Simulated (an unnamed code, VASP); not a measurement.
**CuI (Marshite): VASP beside the unnamed code**

Aim: how closely do two programs agree when they are given the same cell, functional and k mesh? The cell is taken from a series of VASP runs on this material, whose earlier steps may have relaxed, scaled or displaced it; both programs get it as it stands.

Calculated with the unnamed code; plane waves, with VASP 6.6.1 beside it; zone-centre phonons at LDA, DFT+U.

## Step 1: Set-up

The structure is cubic, space group F-43m (No. 216). The conventional cell has a = 5.872 Å, b = 5.872 Å, c = 5.872 Å, α = 90.00°, β = 90.00°, γ = 90.00°. Nearest to I lie 4 Cu at 2.54 Å. Nearest to Cu lie 4 I at 2.54 Å. Farther neighbours and most contacts between anions are not listed.

Coordinates:

```cif
data_structure
_symmetry_space_group_name_H-M 'P 1'
_symmetry_Int_Tables_number 1
_cell_length_a 4.1520
_cell_length_b 4.1520
_cell_length_c 4.1520
_cell_angle_alpha 60.000
_cell_angle_beta 60.000
_cell_angle_gamma 60.000
_cell_volume 50.61
loop_
_atom_site_label
_atom_site_type_symbol
_atom_site_fract_x
_atom_site_fract_y
_atom_site_fract_z
_atom_site_occupancy
I1 I 0.00000 0.00000 0.00000 1
Cu2 Cu 0.75000 0.75000 0.75000 1
```

## Step 2: unnamed code: zone-centre phonons, LDA, DFT+U

The unnamed code runs on its default PAW (the set named soft_2) files.

Second derivatives magnify differences that forces hide, and they need a tight electronic threshold.

File input.yaml:

```yaml
crystal:
  lattice:
    - [0.0, 2.9358762882, 2.9358762882]
    - [2.9358762882, 0.0, 2.9358762882]
    - [2.9358762882, 2.9358762882, 0.0]
  atoms:
    - { symbol: I, position: [0.0, 0.0, 0.0] }
    - { symbol: Cu, position: [0.75, 0.75, 0.75] }
hamiltonian:
  xc: lda
  pseudopotentials: { kind: paw }
  hubbard: { sites: [{ species: Cu, l: d, u_eff: 7.0 }] }
kpoints:
  mp_grid: { grid: [6, 6, 6] }
scf:
  occupations: { method: gaussian, width: 0.03 }
phonons:
  method: dfpt
  qpoints: [[0, 0, 0]]
```

Started as:

```bash
dft run input.yaml --threads 4 --pin off --max-ram 9216MiB --backend cpu --events-out ev --progress --plain --runs-dir out
```

Numbers of over 12 decimals in the logs are rounded to 6 here.

The log of the run:

```text
I: projections on atomic orbitals take those of the free atom [Kr] 4d10 5s2 5p5, of charge +0.00 (hamiltonian.pseudopotentials.projection_atoms); the dataset's partial waves leave at most 9.4e-6 of an orbital's norm unspanned inside its sphere
Cu: projections on atomic orbitals take those of the free atom [Ne] 3s2 3p6 3d10 4s1, of charge +0.00 (hamiltonian.pseudopotentials.projection_atoms); the dataset's partial waves leave at most 2.0e-6 of an orbital's norm unspanned inside its sphere
Engine: dft, x86_64-unknown-linux-gnu
Pseudopotentials: kind: paw
Pseudopotential: I, paw, valence charge 17, recommended cutoff 420 eV (normal), I.paw
Pseudopotential: Cu, paw, valence charge 19, recommended cutoff 420 eV (normal), Cu.paw
Functional definition: SPW92
  exchange = slater_x
  correlation = pw_c
Crystal: 2 atoms, lattice volume = 50.611 Å³
Basis set: ecut = 420 eV, 965 PW (Γ), exchange–correlation on 60×60×60 points (8 copies of the dense FFT grid, shifted against one another)
Bands: 22, of which v1, the nominal top of the filled ones, is band 18 counted from 1 (17 counted from 0)
Symmetry: 24 space group operations
k-points: 46 of 216 (irreducible under 4 space group operations, time reversal used)
Non-local potential: I, projectors of the file, l = 0: 2, l = 1: 2, l = 2: 2, l = 3: 2
Non-local potential: Cu, projectors of the file, l = 0: 3, l = 1: 2, l = 2: 3, l = 3: 1
PAW form: soft (Blöchl's): semilocal exchange-correlation on the pseudo side does not see the compensation charge
PAW frozen core: I, regenerated for the run's functional, and the local potential with it (the file was generated under x = pbe(κ = 0.804, μ = 0.219515), c = pbe(β = 0.066725))
PAW frozen core: Cu, regenerated for the run's functional, and the local potential with it (the file was generated under x = pbe(κ = 0.804, μ = 0.219515), c = pbe(β = 0.066725))
PAW one-centre angular grid: I, 590 points (default); XC on 64 Gauss nodes
PAW one-centre angular grid: Cu, 590 points (default); XC on 64 Gauss nodes
Initial density: superposition of atomic densities (chi_scale 0.1, normalization cell, long waves kept (reshape's long-wave potential 0.00 eV rms))
Initial wavefunctions: pseudopotential atomic-orbital guess
Functional: x = slater, c = lda
SCF iter   1: F=—  HF=-13912.506210 eV  |F-HF|=—  |Δ(HF+E_count)|=         —  Δρ=7.02e-2  dr2=2.98e0  ethr=3.10e-3  ⟨swp⟩=6.0  Hψ=4732  notcnv=0
preconditioner: auto → none  [insulator: Δε(μ)=1.959 eV  Ē_g=12.340 eV  σ=0.030 eV  W_gap=1.00  n_scr=14 (ndim 8)  ℏωp=22.1 eV  f_vac=0.109  D(μ)=0.00/eV (n_scr^D=0)  ε∞_Penn≈4.2]
SCF iter   2: F=—  HF=-13912.109794 eV  |F-HF|=—  |Δ(HF+E_count)|=   3.96e-1  Δρ=8.52e-2  dr2=2.14e0  ethr=3.10e-3  ⟨swp⟩=4.0  Hψ=2730  notcnv=0
SCF iter   3: F=—  HF=-13911.541716 eV  |F-HF|=—  |Δ(HF+E_count)|=   5.68e-1  Δρ=1.16e-2  dr2=7.80e-2  ethr=3.10e-3  ⟨swp⟩=3.0  Hψ=2539  notcnv=0
SCF iter   4: F=—  HF=-13911.530308 eV  |F-HF|=—  |Δ(HF+E_count)|=   1.14e-2  Δρ=4.82e-3  dr2=5.23e-3  ethr=2.17e-4  ⟨swp⟩=3.0  Hψ=1946  notcnv=0
SCF iter   5: F=—  HF=-13911.538848 eV  |F-HF|=—  |Δ(HF+E_count)|=   8.54e-3  Δρ=2.61e-3  dr2=1.99e-3  ethr=1.45e-5  ⟨swp⟩=2.0  Hψ=1604  notcnv=0
SCF iter   6: F=—  HF=-13911.538834 eV  |F-HF|=—  |Δ(HF+E_count)|=   1.33e-5  Δρ=1.23e-4  dr2=4.21e-6  ethr=5.52e-6  ⟨swp⟩=2.0  Hψ=1549  notcnv=0
SCF iter   7: F=—  HF=-13911.538840 eV  |F-HF|=—  |Δ(HF+E_count)|=   5.97e-6  Δρ=7.61e-6  dr2=2.17e-8  ethr=1.17e-8  ⟨swp⟩=2.1  Hψ=1805  notcnv=0
SCF iter   8: F=—  HF=-13911.538840 eV  |F-HF|=—  |Δ(HF+E_count)|=   1.85e-7  Δρ=4.72e-6  dr2=6.56e-9  ethr=6.02e-11  ⟨swp⟩=2.8  Hψ=1897  notcnv=0
SCF iter   9: F=—  HF=-13911.538840 eV  |F-HF|=—  |Δ(HF+E_count)|=   1.19e-9  Δρ=5.82e-7  dr2=1.04e-10  ethr=1.82e-11  ⟨swp⟩=2.0  Hψ=1335  notcnv=0
SCF iter  10: F=-13911.538840 eV  HF=-13911.538840 eV  |F-HF|=1.82e-12  |Δ(HF+E_count)|=  1.09e-11  Δρ=4.54e-8  dr2=5.85e-13  ethr=1.00e-12  ⟨swp⟩=7.0  Hψ=5642  notcnv=0
SCF 1 converged in 10 iterations: F = -13911.538840 eV  dr2 = 5.85e-13
  greatest PAW one-centre occupation: 1.000 electrons in one spin orbital (limit 2), on the Cu atom at site 1 (counted from 0), in its partial waves of l = 1
NSCF: frozen V_eff on 16 k-points
NSCF: frozen V_eff on 16 k-points
DFPT response loops at q = (0, 0, 0) (fractional): preconditioner auto → none (the input reference at scf.mixing.eps_inf says where Resta's filter doesn't serve); β = 0.50; Anderson in place of MSR1; while a model of the screening serves, it and β = 1 on shorter waves in the place of filter and β
SCF converged after 10 iterations
Free energy (F): -13911.538840 eV
Harris-Foulkes:  -13911.538840 eV  (|F-HF|=1.82e-12)
Internal energy: -13911.538840 eV  (E = F + TS)
E sigma→0 (E₀):  -13911.538840 eV
Fermi energy:    9.424594 eV
--- Per-component energies (eV) ---
  E_band       = -861.976743
  E_kinetic    = 493.536354
  E_local      = -7413.255717  (includes V_loc(G=0)·N_el)
  E_nonlocal   = 325.191220
  E_hartree    = 3454.012478
  E_xc         = -215.233211
  E_vxc        = -242.748985  (∫ρ·V_xc dr)
  E_hubbard    = 0.201158  (on-site DFT+U / exact-exchange correction)
  E_vhub       = -34.395336  (the Hubbard potential's part of the band-sum identity)
  E_paw        = -6267.787666  (= ΣΔE_a)
  E_vpaw       = -898.329632  (= ΣTr[D̂ρ^β])
  E_aug_tail   = 0.000325  (compensation charges beyond the density's cutoff)
  E_ewald      = -4289.434656
  E_core_change = 1.230875  (= ΣΔE_core)
  E_smearing   = -0.000000  (= −TS)
  E_closure    = 0.000000  (closes the sum)
  Σ components = -13911.538840   (vs F -13911.538840, Δ=0.00e0)
--- Band table (eV; the first three rows and the last of 46) ---
  k-point 0: bands = [... 14 lower, 3.8832, 8.3516, 8.3516, 8.3516, 10.4972, 14.0573, 14.0573, 14.0573]
  k-point 1: bands = [... 14 lower, 3.8735, 6.8541, 8.0777, 8.0777, 11.4574, 14.1145, 14.4489, 14.4489]
  k-point 2: bands = [... 14 lower, 3.8898, 4.9982, 7.5929, 7.5929, 11.5068, 14.7132, 14.7132, 15.8755]
  k-point 45: bands = [... 14 lower, 4.0469, 4.3242, 5.6004, 6.3940, 13.4029, 13.8024, 15.3855, 16.8526]
Occupation matrices written to <dir>
--- Phonons (Γ-DFPT): 2 representative perturbations + reference (Σ response iterations 9) ---
  ASR residual: 1.933e-5 → 0.000e0 eV/Å²; symmetrization residual: 1.905e-5 eV/Å²
  ASR residual per site (eV/Å²): 1.93e-5 3.23e-6
  Γ frequencies (cm⁻¹): 0.00 0.00 0.00 165.48 165.48 165.48
  non-analytic LO–TO correction: not included (Born effective charges unavailable; polar crystals: no LO–TO splitting at Γ)
--- Phonons (arbitrary-q DFPT): 1 explicit q-point ---
  q = [0, 0, 0] (of the zone-centre solve; hermiticity 8.94e-6, symmetrization 3.62e-12): -0.00 -0.00 0.00 165.48 165.48 165.48
  sum rule: each row above includes the acoustic sum rule's correction from the zone centre's row sums; it moved no ω² by more than (0.20 cm⁻¹)²
```

Run time: 3.9 s. Hardware: 4 threads of AMD EPYC 9R14 (Zen 4), shared host; peak memory 0.74 GiB; 12 s of CPU time.

Reading the cycles: dr2 is the Hartree energy of the density residual (eV), the measure of convergence; HF is the Harris–Foulkes estimate of the energy, which meets the free energy F at convergence.

(Part 1 of 2 ends here.)

[Lines on the potential files, build, host, timing and source positions are cut from VASP's logs without a mark.]

[Logs are printed without paths, hosts, clocks, repeated set-up lines and the standing remarks that a program may print on its own settings, such as how far it seeks lower states.]

[Hosts, paths, dates, database ids (printed as entryN), source tags and the programs' standing remarks are cut or masked in the printed files.]
